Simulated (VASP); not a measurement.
# Native point defects of HfB2, part 3 of 6

Which native defect is cheapest in HfB2, and how does that change with the growth condition? The start is a cell from a database of measured crystal structures.

VASP 6.6.1, plane waves and PAW; the level of theory is named at each step.

So far. Step 2 (Relaxing the host crystal): The run ended after 5 ionic steps, 0.032 eV below its first step, once forces and stress met EDIFFG = -0.02. Step 3 (The perfect supercell): The host is treated as a metal, as its relaxation found a gap under 0.3 eV or none, and only the neutral defect is run.

**4. Reference B**

This step: LDA; plane waves and PAW (B) (VASP 6.6.1).

System of this step: B. It takes space group R-3m (No. 166, trigonal). The conventional cell has a = 4.898 Å, b = 4.898 Å, c = 12.524 Å, α = 90.00°, β = 90.00°, γ = 120.00°. Nearest to B lie 6 B at 1.67 to 1.80 Å. Nearest to B lie 5 B at 1.77 to 1.80 Å.

The reference for B is its crystal, relaxed at the cutoff of the large cell.

INCAR reads:

```
SYSTEM = B
PREC = Normal
ENCUT = 320
EDIFF = 1E-05
NELM = 120
ISMEAR = 0
SIGMA = 0.1
LREAL = Auto
ALGO = Fast
GGA = CA
NBANDS = 30
LORBIT = 11
LWAVE = .FALSE.
LCHARG = .FALSE.
KPAR = 8
LASPH = .TRUE.
IBRION = 2
NSW = 25
ISIF = 3
EDIFFG = -0.02
POTIM = 0.4
```

POSCAR reads:

```
B
1.0
    2.4491963929      1.4140441968      4.1747204365
   -2.4491963929      1.4140441968      4.1747204365
    0.0000000000     -2.8280883935      4.1747204365
B
12
Direct
    0.0099700400      0.6542851200      0.0099700400
    0.0099700400      0.0099700400      0.6542851200
    0.6542851200      0.0099700400      0.0099700400
    0.3457148800      0.9900299600      0.9900299600
    0.9900299600      0.3457148800      0.9900299600
    0.9900299600      0.9900299600      0.3457148800
    0.2205655700      0.6316348300      0.2205655700
    0.2205655700      0.2205655700      0.6316348300
    0.6316348300      0.2205655700      0.2205655700
    0.3683651700      0.7794344300      0.7794344300
    0.7794344300      0.3683651700      0.7794344300
    0.7794344300      0.7794344300      0.3683651700
```

KPOINTS reads:

```
Automatic mesh
0
Gamma
7 7 7
0 0 0
```

The projector-augmented-wave data sets are B (LDA family, release 64).

Run with:

```sh
mpirun -np 8 vasp_std
```

The program printed:

```text
[banner, memory and clock lines left out]
running    8 mpi-ranks, on    1 nodes
 distrk:  each k-point on    1 cores,    8 groups
 distr:  one band on    1 cores,    1 groups

 POSCAR found type information on POSCAR B
 POSCAR found :  1 types and      12 ions
 [... a notice as in an earlier step ...]

 LDA part: xc-table for (Slater(with rela. corr.)+CA(PZ))
 , standard interpolation
 POSCAR, INCAR and KPOINTS ok, starting setup
 FFT: planning ... GRIDC
 FFT: planning ... GRID_SOFT
 FFT: planning ... GRID
 WAVECAR not read
 entering main loop
       N       E                     dE             d eps       ncg     rms          rms(c)
DAV:   1     0.221291233767E+02    0.22129E+02   -0.12317E+04  2640   0.746E+02
DAV:   2    -0.909526949047E+02   -0.11308E+03   -0.10808E+03  3348   0.164E+02
DAV:   3    -0.947077130883E+02   -0.37550E+01   -0.37310E+01  3488   0.283E+01
DAV:   4    -0.947329130871E+02   -0.25200E-01   -0.25181E-01  3450   0.242E+00
DAV:   5    -0.947331953117E+02   -0.28222E-03   -0.28219E-03  3442   0.248E-01    0.106E+01
RMM:   6    -0.904485314692E+02    0.42847E+01   -0.44174E+00  2640   0.734E+00    0.560E+00
RMM:   7    -0.895154779333E+02    0.93305E+00   -0.30679E+00  2640   0.630E+00    0.168E+00
RMM:   8    -0.894644360016E+02    0.51042E-01   -0.26532E-01  2640   0.229E+00    0.425E-01
RMM:   9    -0.894566996561E+02    0.77363E-02   -0.81634E-02  2640   0.102E+00    0.194E-01
RMM:  10    -0.894553264143E+02    0.13732E-02   -0.87412E-03  2640   0.413E-01    0.435E-02
RMM:  11    -0.894553750167E+02   -0.48602E-04   -0.11672E-03  2641   0.136E-01    0.212E-02
RMM:  12    -0.894553868956E+02   -0.11879E-04   -0.14652E-04  2591   0.503E-02    0.779E-03
RMM:  13    -0.894553881614E+02   -0.12659E-05   -0.35803E-05  2151   0.212E-02
   1 F= -.89455388E+02 E0= -.89455388E+02  d E =-.894554E+02
 curvature:   0.00 expect dE= 0.000E+00 dE for cont linesearch  0.000E+00
 trial: gam= 0.00000 g(F)=  0.835E-02 g(S)=  0.237E+00 ort = 0.000E+00 (trialstep = 0.100E+01)
 search vector abs. value=  0.245E+00
 bond charge predicted
       N       E                     dE             d eps       ncg     rms          rms(c)
DAV:   1    -0.895465570859E+02   -0.91170E-01   -0.19557E+00  3144   0.940E+00    0.806E-01
RMM:   2    -0.895334188015E+02    0.13138E-01   -0.22118E-02  2640   0.749E-01    0.463E-01
RMM:   3    -0.895267261313E+02    0.66927E-02   -0.10424E-02  2640   0.455E-01    0.376E-02
RMM:   4    -0.895267523078E+02   -0.26176E-04   -0.62481E-04  2640   0.121E-01    0.188E-02
RMM:   5    -0.895267508943E+02    0.14134E-05   -0.72578E-05  2586   0.374E-02
   2 F= -.89526751E+02 E0= -.89526751E+02  d E =-.713627E-01
[...]
3 F= -.89543044E+02 E0= -.89543044E+02  d E =-.876557E-01
[...]
4 F= -.89552579E+02 E0= -.89552579E+02  d E =-.953502E-02
[...]
5 F= -.89552987E+02 E0= -.89552987E+02  d E =-.994327E-02
[...]
6 F= -.89554156E+02 E0= -.89554156E+02  d E =-.116837E-02
[...]
7 F= -.89554338E+02 E0= -.89554338E+02  d E =-.135077E-02
 curvature:  -0.39 expect dE=-0.156E-03 dE for cont linesearch -0.157E-06
 trial: gam= 0.10752 g(F)=  0.282E-03 g(S)=  0.112E-03 ort =-0.437E-04 (trialstep = 0.861E+00)
 search vector abs. value=  0.441E-03
 bond charge predicted
       N       E                     dE             d eps       ncg     rms          rms(c)
DAV:   1    -0.895545810498E+02   -0.23378E-03   -0.77327E-03  3042   0.462E-01    0.297E-02
RMM:   2    -0.895545229724E+02    0.58077E-04   -0.21217E-04  2640   0.753E-02    0.105E-02
RMM:   3    -0.895545200610E+02    0.29114E-05   -0.57819E-05  2543   0.292E-02
   8 F= -.89554520E+02 E0= -.89554520E+02  d E =-.182155E-03
 trial-energy change:   -0.000182  1 .order   -0.000179   -0.000336   -0.000022
 step:   0.9213(harm=  0.9213)  dis= 0.00105  next Energy=   -89.554517 (dE=-0.180E-03)
 reached required accuracy - stopping structural energy minimisation
```

Elapsed: 18 s, on 8 MPI ranks of Intel Xeon 6975P-C (Granite Rapids), shared host; peak memory 1.2 GiB.

Parts of OUTCAR (step 4):

```text
  LATTYP: Found a trigonal (rhomboedric) cell.
 ALAT       =     5.0424572070
 COS(alpha) =     0.5281621509

 Subroutine GETGRP returns: Found 12 space group operations
 (whereof 12 operations were pure point group operations)

The static configuration has the point symmetry D_3d.

 Found     44 irreducible k-points:

   k-points           NKPTS =     44   k-points in BZ     NKDIM =     44   number of bands    NBANDS=     30

   ENCUT  =  320.0 eV  23.52 Ry    4.85 a.u.   7.35  7.35  7.35*2*pi/ulx,y,z

   NELECT =      36.0000    total number of electrons

 E-fermi :   6.8589

 k-point     1 :       0.0000    0.0000    0.0000
  band No.  band energies     occupation
    ...
     14       1.7726      2.00000
     15       4.9158      2.00000
     16       5.6081      2.00000
     17       5.6081      2.00000
     18       6.0513      2.00000
     19       7.7527      0.00000
     20      11.0873      0.00000
     21      11.0873      0.00000
     22      11.1960      0.00000
     23      11.1960      0.00000
    ...

 k-point     2 :       0.1429    0.0000    0.0000
  band No.  band energies     occupation
    ...
     14       2.3846      2.00000
     15       4.7741      2.00000
     16       5.2580      2.00000
     17       5.2731      2.00000
     18       5.7526      2.00000
     19       7.9480      0.00000
     20      10.1075      0.00000
     21      10.5382      0.00000
     22      11.8173      0.00000
     23      12.1517      0.00000
    ...

  Total       -0.0137264     -0.0137264      0.0262436      0.0000000      0.0000000      0.0000000
  in kB       -0.2637951     -0.2637951      0.5043515      0.0000000      0.0000000      0.0000000
  external PRESSURE =      -0.0077462 kB  Pullay stress =       0.0000000 kB

  energy-cutoff  :      320.00
  volume of cell :       83.37
      direct lattice vectors                 reciprocal lattice vectors
     2.415886662  1.394812815  4.123415677     0.206963351  0.119490347  0.080839129
    -2.415886662  1.394812815  4.123415677    -0.206963351  0.119490347  0.080839129
    -0.000000000 -2.789625630  4.123415677     0.000000000 -0.238980693  0.080839129

 POSITION                                       TOTAL-FORCE (eV/Angst)
 -----------------------------------------------------------------------------------
     -1.55476      0.89764      2.78431         0.000888     -0.000513     -0.002153
     -0.00000     -1.79528      2.78431         0.000000      0.001026     -0.002153
      1.55476      0.89764      2.78431        -0.000888     -0.000513     -0.002153
     -1.55476     -0.89764      9.58594         0.000888      0.000513      0.002153
      1.55476     -0.89764      9.58594        -0.000888      0.000513      0.002153
     -0.00000      1.79528      9.58594         0.000000     -0.001026      0.002153
     -0.98529      0.56886      4.42506        -0.001839      0.001062     -0.003206
     -0.00000     -1.13772      4.42506         0.000000     -0.002124     -0.003206
      0.98529      0.56886      4.42506         0.001839      0.001062     -0.003206
     -0.98529     -0.56886      7.94518        -0.001839     -0.001062      0.003206
      0.98529     -0.56886      7.94518         0.001839     -0.001062      0.003206
     -0.00000      1.13772      7.94518         0.000000      0.002124      0.003206
 -----------------------------------------------------------------------------------
    total drift:                                0.000000      0.000000      0.000000

  FREE ENERGIE OF THE ION-ELECTRON SYSTEM (eV)
  ---------------------------------------------------
  free  energy   TOTEN  =       -89.5545200610 eV

  energy  without entropy=      -89.5545200610  energy(sigma->0) =      -89.55452006

 total charge
# of ion       s       p       d       tot
------------------------------------------
    1        0.715   1.462   0.000   2.177
    2        0.715   1.462   0.000   2.177
    3        0.715   1.462   0.000   2.177
    4        0.715   1.462   0.000   2.177
    5        0.715   1.462   0.000   2.177
    6        0.715   1.462   0.000   2.177
    7        0.664   1.349   0.000   2.012
    8        0.664   1.349   0.000   2.012
    9        0.664   1.349   0.000   2.012
   10        0.664   1.349   0.000   2.012
   11        0.664   1.349   0.000   2.012
   12        0.664   1.349   0.000   2.012
--------------------------------------------------
tot          8.275  16.861   0.000  25.135

[... 2 parts as in an earlier step ...]

[... 7 further parts left out ...]
```

CONTCAR:

```
B
   1.00000000000000
     2.4158866621849278    1.3948128148030343    4.1234156769797927
    -2.4158866621849278    1.3948128148030343    4.1234156769797927
    -0.0000000000000000   -2.7896256295086541    4.1234156769802084
  B
    12
Direct
     0.0105617934542470    0.6541193285648446    0.0105617934542472
     0.0105617934542471    0.0105617934542471    0.6541193285648446
     0.6541193285648446    0.0105617934542470    0.0105617934542472
     0.3458806714351552    0.9894382065457530    0.9894382065457529
     0.9894382065457530    0.3458806714351552    0.9894382065457529
     0.9894382065457530    0.9894382065457530    0.3458806714351553
     0.2217718331423764    0.6296111502558610    0.2217718331423765
     0.2217718331423765    0.2217718331423765    0.6296111502558609
     0.6296111502558610    0.2217718331423764    0.2217718331423765
     0.3703888497441391    0.7782281668576235    0.7782281668576235
     0.7782281668576235    0.3703888497441391    0.7782281668576235
     0.7782281668576235    0.7782281668576235    0.3703888497441391
```

The gap is read on the k-mesh alone, so it is an upper bound where the band edges lie off the mesh. The run keeps the 12 symmetry operations of its start, so it cannot find a distortion of lower symmetry.

The steps of the relaxation:

| step | energy less that of the first step (eV) | largest force (eV/Å) | pressure (GPa) | volume (Å³) |
| --- | --- | --- | --- | --- |
| 1 | 0.0000 | 0.1787 | -9.15 | 86.75 |
| 2 | -0.0714 | 0.4216 | 3.65 | 82.67 |
| 3 | -0.0877 | 0.2732 | -0.40 | 83.86 |
| 4 | -0.0972 | 0.1523 | 0.23 | 83.31 |
| 5 | -0.0976 | 0.1001 | 0.11 | 83.40 |
| 6 | -0.0988 | 0.0590 | -0.05 | 83.36 |
| 7 | -0.0990 | 0.0319 | 0.00 | 83.37 |
| 8 | -0.0991 | 0.0038 | 0.00 | 83.37 |

| conventional cell, symmetrised | before | after | change |
| --- | --- | --- | --- |
| a (Å) | 4.898 | 4.832 | -1.4 % |
| b (Å) | 4.898 | 4.832 | -1.4 % |
| c (Å) | 12.524 | 12.370 | -1.2 % |
| volume (Å³/atom) | 7.23 | 6.95 | -3.9 % |

The relaxed structure:

```xyz
12
Lattice="2.4159 1.3948 4.1234 -2.4159 1.3948 4.1234 0.0000 -2.7896 4.1234" Properties=species:S:1:pos:R:3 pbc="T T T"
B    -1.5548    0.8976    2.7843
B     0.0000   -1.7953    2.7843
B     1.5548    0.8976    2.7843
B    -1.5548   -0.8976    9.5859
B     1.5548   -0.8976    9.5859
B     0.0000    1.7953    9.5859
B    -0.9853    0.5689    4.4251
B     0.0000   -1.1377    4.4251
B     0.9853    0.5689    4.4251
B    -0.9853   -0.5689    7.9452
B     0.9853   -0.5689    7.9452
B     0.0000    1.1377    7.9452
```

Numbers from this step:

```
electronic cycles                               : 41
electrons                                       : 36
free energy (TOTEN)                             : -89.5545 eV
Fermi energy                                    : 6.859 eV
labelled metallic, from the levels on this mesh : no
gap on the k-mesh                               : 1.352 eV
least direct gap on the k-mesh                  : 1.684 eV
```

The run ended after 8 ionic steps, 0.099 eV below its first step, once forces and stress met EDIFFG = -0.02.

Energy at zero smearing: -89.55452 eV.

**5. Reference Hf**

This step: LDA; plane waves and PAW (Hf) (VASP 6.6.1).

System of this step: Hf. Symmetry: P6_3/mmc, No. 194, hexagonal system. The conventional cell has a = 3.200 Å, b = 3.200 Å, c = 5.062 Å, α = 90.00°, β = 90.00°, γ = 120.00°. Hf has 12 Hf at 3.13 to 3.20 Å nearest.

The reference for Hf is its crystal, relaxed at the cutoff of the large cell.

INCAR reads:

```
SYSTEM = Hf
PREC = Normal
ENCUT = 320
EDIFF = 1E-05
NELM = 120
ISMEAR = 1
SIGMA = 0.1
LREAL = Auto
ALGO = Fast
GGA = CA
NBANDS = 10
LASPH = .TRUE.
LORBIT = 11
LWAVE = .FALSE.
LCHARG = .FALSE.
KPAR = 8
IBRION = 2
NSW = 25
ISIF = 3
EDIFFG = -0.02
POTIM = 0.4
```

POSCAR reads:

```
Hf
1.0
    3.2000000000      0.0000000000      0.0000000000
   -1.6000000000      2.7712812921      0.0000000000
    0.0000000000      0.0000000000      5.0624000000
Hf
2
Direct
    0.0000000000      0.0000000000      0.0000000000
    0.3333333333      0.6666666667      0.5000000000
```

KPOINTS reads:

```
Automatic mesh
0
Gamma
10 10 5
0 0 0
```

Potentials, in the order of the species: Hf (LDA family, release 64).

Run with:

```sh
mpirun -np 8 vasp_std
```

The program printed:

```text
[banner, memory and clock lines left out]
running    8 mpi-ranks, on    1 nodes
 distrk:  each k-point on    1 cores,    8 groups
 distr:  one band on    1 cores,    1 groups

 POSCAR found type information on POSCAR Hf
 POSCAR found :  1 types and       2 ions
 [... a notice as in an earlier step ...]

|                                                                             |
|               ----> ADVICE to this user running VASP <----                  |
|                                                                             |
|     You have a (more or less) 'small supercell' and for smaller cells       |
|     it is recommended to use the reciprocal-space projection scheme!        |
|     The real-space optimization is not efficient for small cells and it     |
|     is also less accurate ...                                               |
|     Therefore, set LREAL=.FALSE. in the INCAR file.                         |
|                                                                             |

 LDA part: xc-table for (Slater(with rela. corr.)+CA(PZ))
 , standard interpolation
 POSCAR, INCAR and KPOINTS ok, starting setup
 FFT: planning ... GRIDC
 FFT: planning ... GRID_SOFT
 FFT: planning ... GRID
 WAVECAR not read
 entering main loop
       N       E                     dE             d eps       ncg     rms          rms(c)
DAV:   1    -0.828718849576E+01   -0.82872E+01   -0.22325E+03   840   0.417E+02
DAV:   2    -0.217754480266E+02   -0.13488E+02   -0.13095E+02  1308   0.633E+01
DAV:   3    -0.222051097326E+02   -0.42966E+00   -0.42625E+00  1186   0.102E+01
DAV:   4    -0.222096063179E+02   -0.44966E-02   -0.44928E-02  1356   0.105E+00
DAV:   5    -0.222096216736E+02   -0.15356E-04   -0.15353E-04  1136   0.450E-02    0.130E+01
RMM:   6    -0.216648967439E+02    0.54472E+00   -0.22465E-01   840   0.261E+00    0.663E+00
RMM:   7    -0.213888464921E+02    0.27605E+00   -0.50838E-01   844   0.368E+00    0.780E-01
RMM:   8    -0.213913439706E+02   -0.24975E-02   -0.44729E-02   845   0.107E+00    0.365E-01
RMM:   9    -0.213920072756E+02   -0.66330E-03   -0.18250E-02   855   0.652E-01    0.160E-01
RMM:  10    -0.213922946558E+02   -0.28738E-03   -0.27768E-03   841   0.254E-01    0.128E-01
RMM:  11    -0.213923399726E+02   -0.45317E-04   -0.13116E-03   884   0.142E-01    0.205E-02
RMM:  12    -0.213923572898E+02   -0.17317E-04   -0.16754E-04   820   0.480E-02    0.875E-03
RMM:  13    -0.213923615152E+02   -0.42254E-05   -0.39455E-05   701   0.217E-02
   1 F= -.21392362E+02 E0= -.21392505E+02  d E =-.213924E+02
 curvature:   0.00 expect dE= 0.000E+00 dE for cont linesearch  0.000E+00
 trial: gam= 0.00000 g(F)=  0.475E-48 g(S)=  0.368E+00 ort = 0.000E+00 (trialstep = 0.100E+01)
 search vector abs. value=  0.368E+00
 bond charge predicted
       N       E                     dE             d eps       ncg     rms          rms(c)
DAV:   1    -0.214590543032E+02   -0.66697E-01   -0.61055E+00   840   0.183E+01    0.466E+00
RMM:   2    -0.214317945982E+02    0.27260E-01   -0.23649E-02   840   0.115E+00    0.253E+00
RMM:   3    -0.214170770355E+02    0.14718E-01   -0.15136E-02   840   0.665E-01    0.520E-02
RMM:   4    -0.214172043918E+02   -0.12736E-03   -0.12529E-03   848   0.203E-01    0.264E-02
RMM:   5    -0.214172399930E+02   -0.35601E-04   -0.25520E-04   844   0.734E-02    0.189E-02
RMM:   6    -0.214172502803E+02   -0.10287E-04   -0.52366E-05   775   0.329E-02    0.136E-02
RMM:   7    -0.214172516284E+02   -0.13482E-05   -0.13246E-05   637   0.160E-02
   2 F= -.21417252E+02 E0= -.21417366E+02  d E =-.248901E-01
[...]
3 F= -.21497721E+02 E0= -.21498123E+02  d E =-.105360E+00
 curvature:  -0.26 expect dE=-0.261E-04 dE for cont linesearch -0.235E-04
 ZBRENT: interpolating
 opt :   0.5555  next Energy=   -21.497743 (dE=-0.105E+00)
 bond charge predicted
       N       E                     dE             d eps       ncg     rms          rms(c)
DAV:   1    -0.214977402160E+02   -0.24945E-04   -0.65779E-04  1004   0.188E-01    0.398E-02
RMM:   2    -0.214977388426E+02    0.13735E-05   -0.28752E-06   502   0.129E-02
   4 F= -.21497739E+02 E0= -.21498138E+02  d E =-.105377E+00
 curvature:  -0.24 expect dE=-0.524E-05 dE for cont linesearch -0.321E-05
 trial: gam= 0.00000 g(F)=  0.172E-48 g(S)=  0.221E-04 ort =-0.223E-02 (trialstep = 0.911E+00)
 search vector abs. value=  0.221E-04
 reached required accuracy - stopping structural energy minimisation
```

It took 3.6 s on 8 MPI ranks; peak memory 0.89 GiB.

OUTCAR, selected parts (step 5):

```text
   k-points           NKPTS =     42   k-points in BZ     NKDIM =     42   number of bands    NBANDS=     10

   ENCUT  =  320.0 eV  23.52 Ry    4.85 a.u.   4.67  4.67  7.38*2*pi/ulx,y,z

   NELECT =       8.0000    total number of electrons

 E-fermi :   5.7801

 k-point     1 :       0.0000    0.0000    0.0000
  band No.  band energies     occupation
      1      -1.7855      2.00000
      2       1.8407      2.00000
      3       6.8950     -0.00000
      4       6.9210     -0.00000
      5       6.9210     -0.00000
      6       7.2540     -0.00000
      7       7.8314      0.00000
    ...

  Total        0.0239009      0.0239009     -0.0007085      0.0000000      0.0000000      0.0000000
  in kB        0.9260435      0.9260435     -0.0274500      0.0000000      0.0000000      0.0000000
  external PRESSURE =       0.6082123 kB  Pullay stress =       0.0000000 kB

 POSITION                                       TOTAL-FORCE (eV/Angst)
 -----------------------------------------------------------------------------------
      1.55782      2.69823      0.00000        -0.000000     -0.000000      0.000000
     -0.00000      1.79882      2.45944         0.000000      0.000000      0.000000
 -----------------------------------------------------------------------------------
    total drift:                               -0.000000      0.000000      0.000000

  FREE ENERGIE OF THE ION-ELECTRON SYSTEM (eV)
  ---------------------------------------------------
  free  energy   TOTEN  =       -21.4977388426 eV

  energy  without entropy=      -21.4989354938  energy(sigma->0) =      -21.49813773

[... 1 part as in an earlier step ...]

[... 15 further parts left out ...]
```

CONTCAR:

```
Hf
   1.00000000000000
     3.1156472543215412   -0.0000000000000000    0.0000000000000000
    -1.5578236271607706    2.6982296714642935    0.0000000000000000
     0.0000000000000000    0.0000000000000000    4.9188861788358516
  Hf
     2
Direct
     1.0000000000000000    1.0000000000000000    0.0000000000000000
     0.3333333332999970    0.6666666667000030    0.5000000000000000
```

The steps of the relaxation:

| step | energy less that of the first step (eV) | largest force (eV/Å) | pressure (GPa) | volume (Å³) |
| --- | --- | --- | --- | --- |
| 1 | 0.0000 | 0.0000 | -9.00 | 44.89 |
| 2 | -0.0249 | 0.0000 | 9.85 | 38.65 |
| 3 | -0.1054 | 0.0000 | -0.15 | 41.42 |
| 4 | -0.1054 | 0.0000 | 0.06 | 41.35 |

| conventional cell, symmetrised | before | after | change |
| --- | --- | --- | --- |
| a (Å) | 3.200 | 3.116 | -2.6 % |
| b (Å) | 3.200 | 3.116 | -2.6 % |
| c (Å) | 5.062 | 4.919 | -2.8 % |
| volume (Å³/atom) | 22.45 | 20.68 | -7.9 % |

Final coordinates:

```
Hf
1.0
     3.11565    0.00000    0.00000
    -1.55782    2.69823    0.00000
     0.00000    0.00000    4.91889
Hf
2
Direct
  0.00000 0.00000 0.00000
  0.33333 0.66667 0.50000
```

This step gave:

```yaml
electronic_cycles: 27
electrons: 8
free_energy_toten: -21.50 eV
energy_at_zero_smearing: -21.50 eV
fermi_energy: 5.780 eV
labelled_metallic_from_the_levels_on_this_mesh: yes
```

The run ended after 4 ionic steps, 0.105 eV below its first step, once forces and stress met EDIFFG = -0.02.

Energy at zero smearing: -21.49814 eV.

[end of part 3 of 6]

[Lines on the potential files, build, host, timing and source positions are cut from VASP's logs without a mark.]

[Logs are printed without paths, hosts, clocks, repeated set-up lines and the standing remarks that a program may print on its own settings, such as how far it seeks lower states.]

[Hosts, paths, dates, database ids (printed as entryN), source tags and the programs' standing remarks are cut or masked in the printed files.]

[In band tables of VASP the shares of atoms and orbitals are scaled to a sum of 1 inside the atoms' spheres.]

[Runs that stopped without an error message from VASP are left out.]
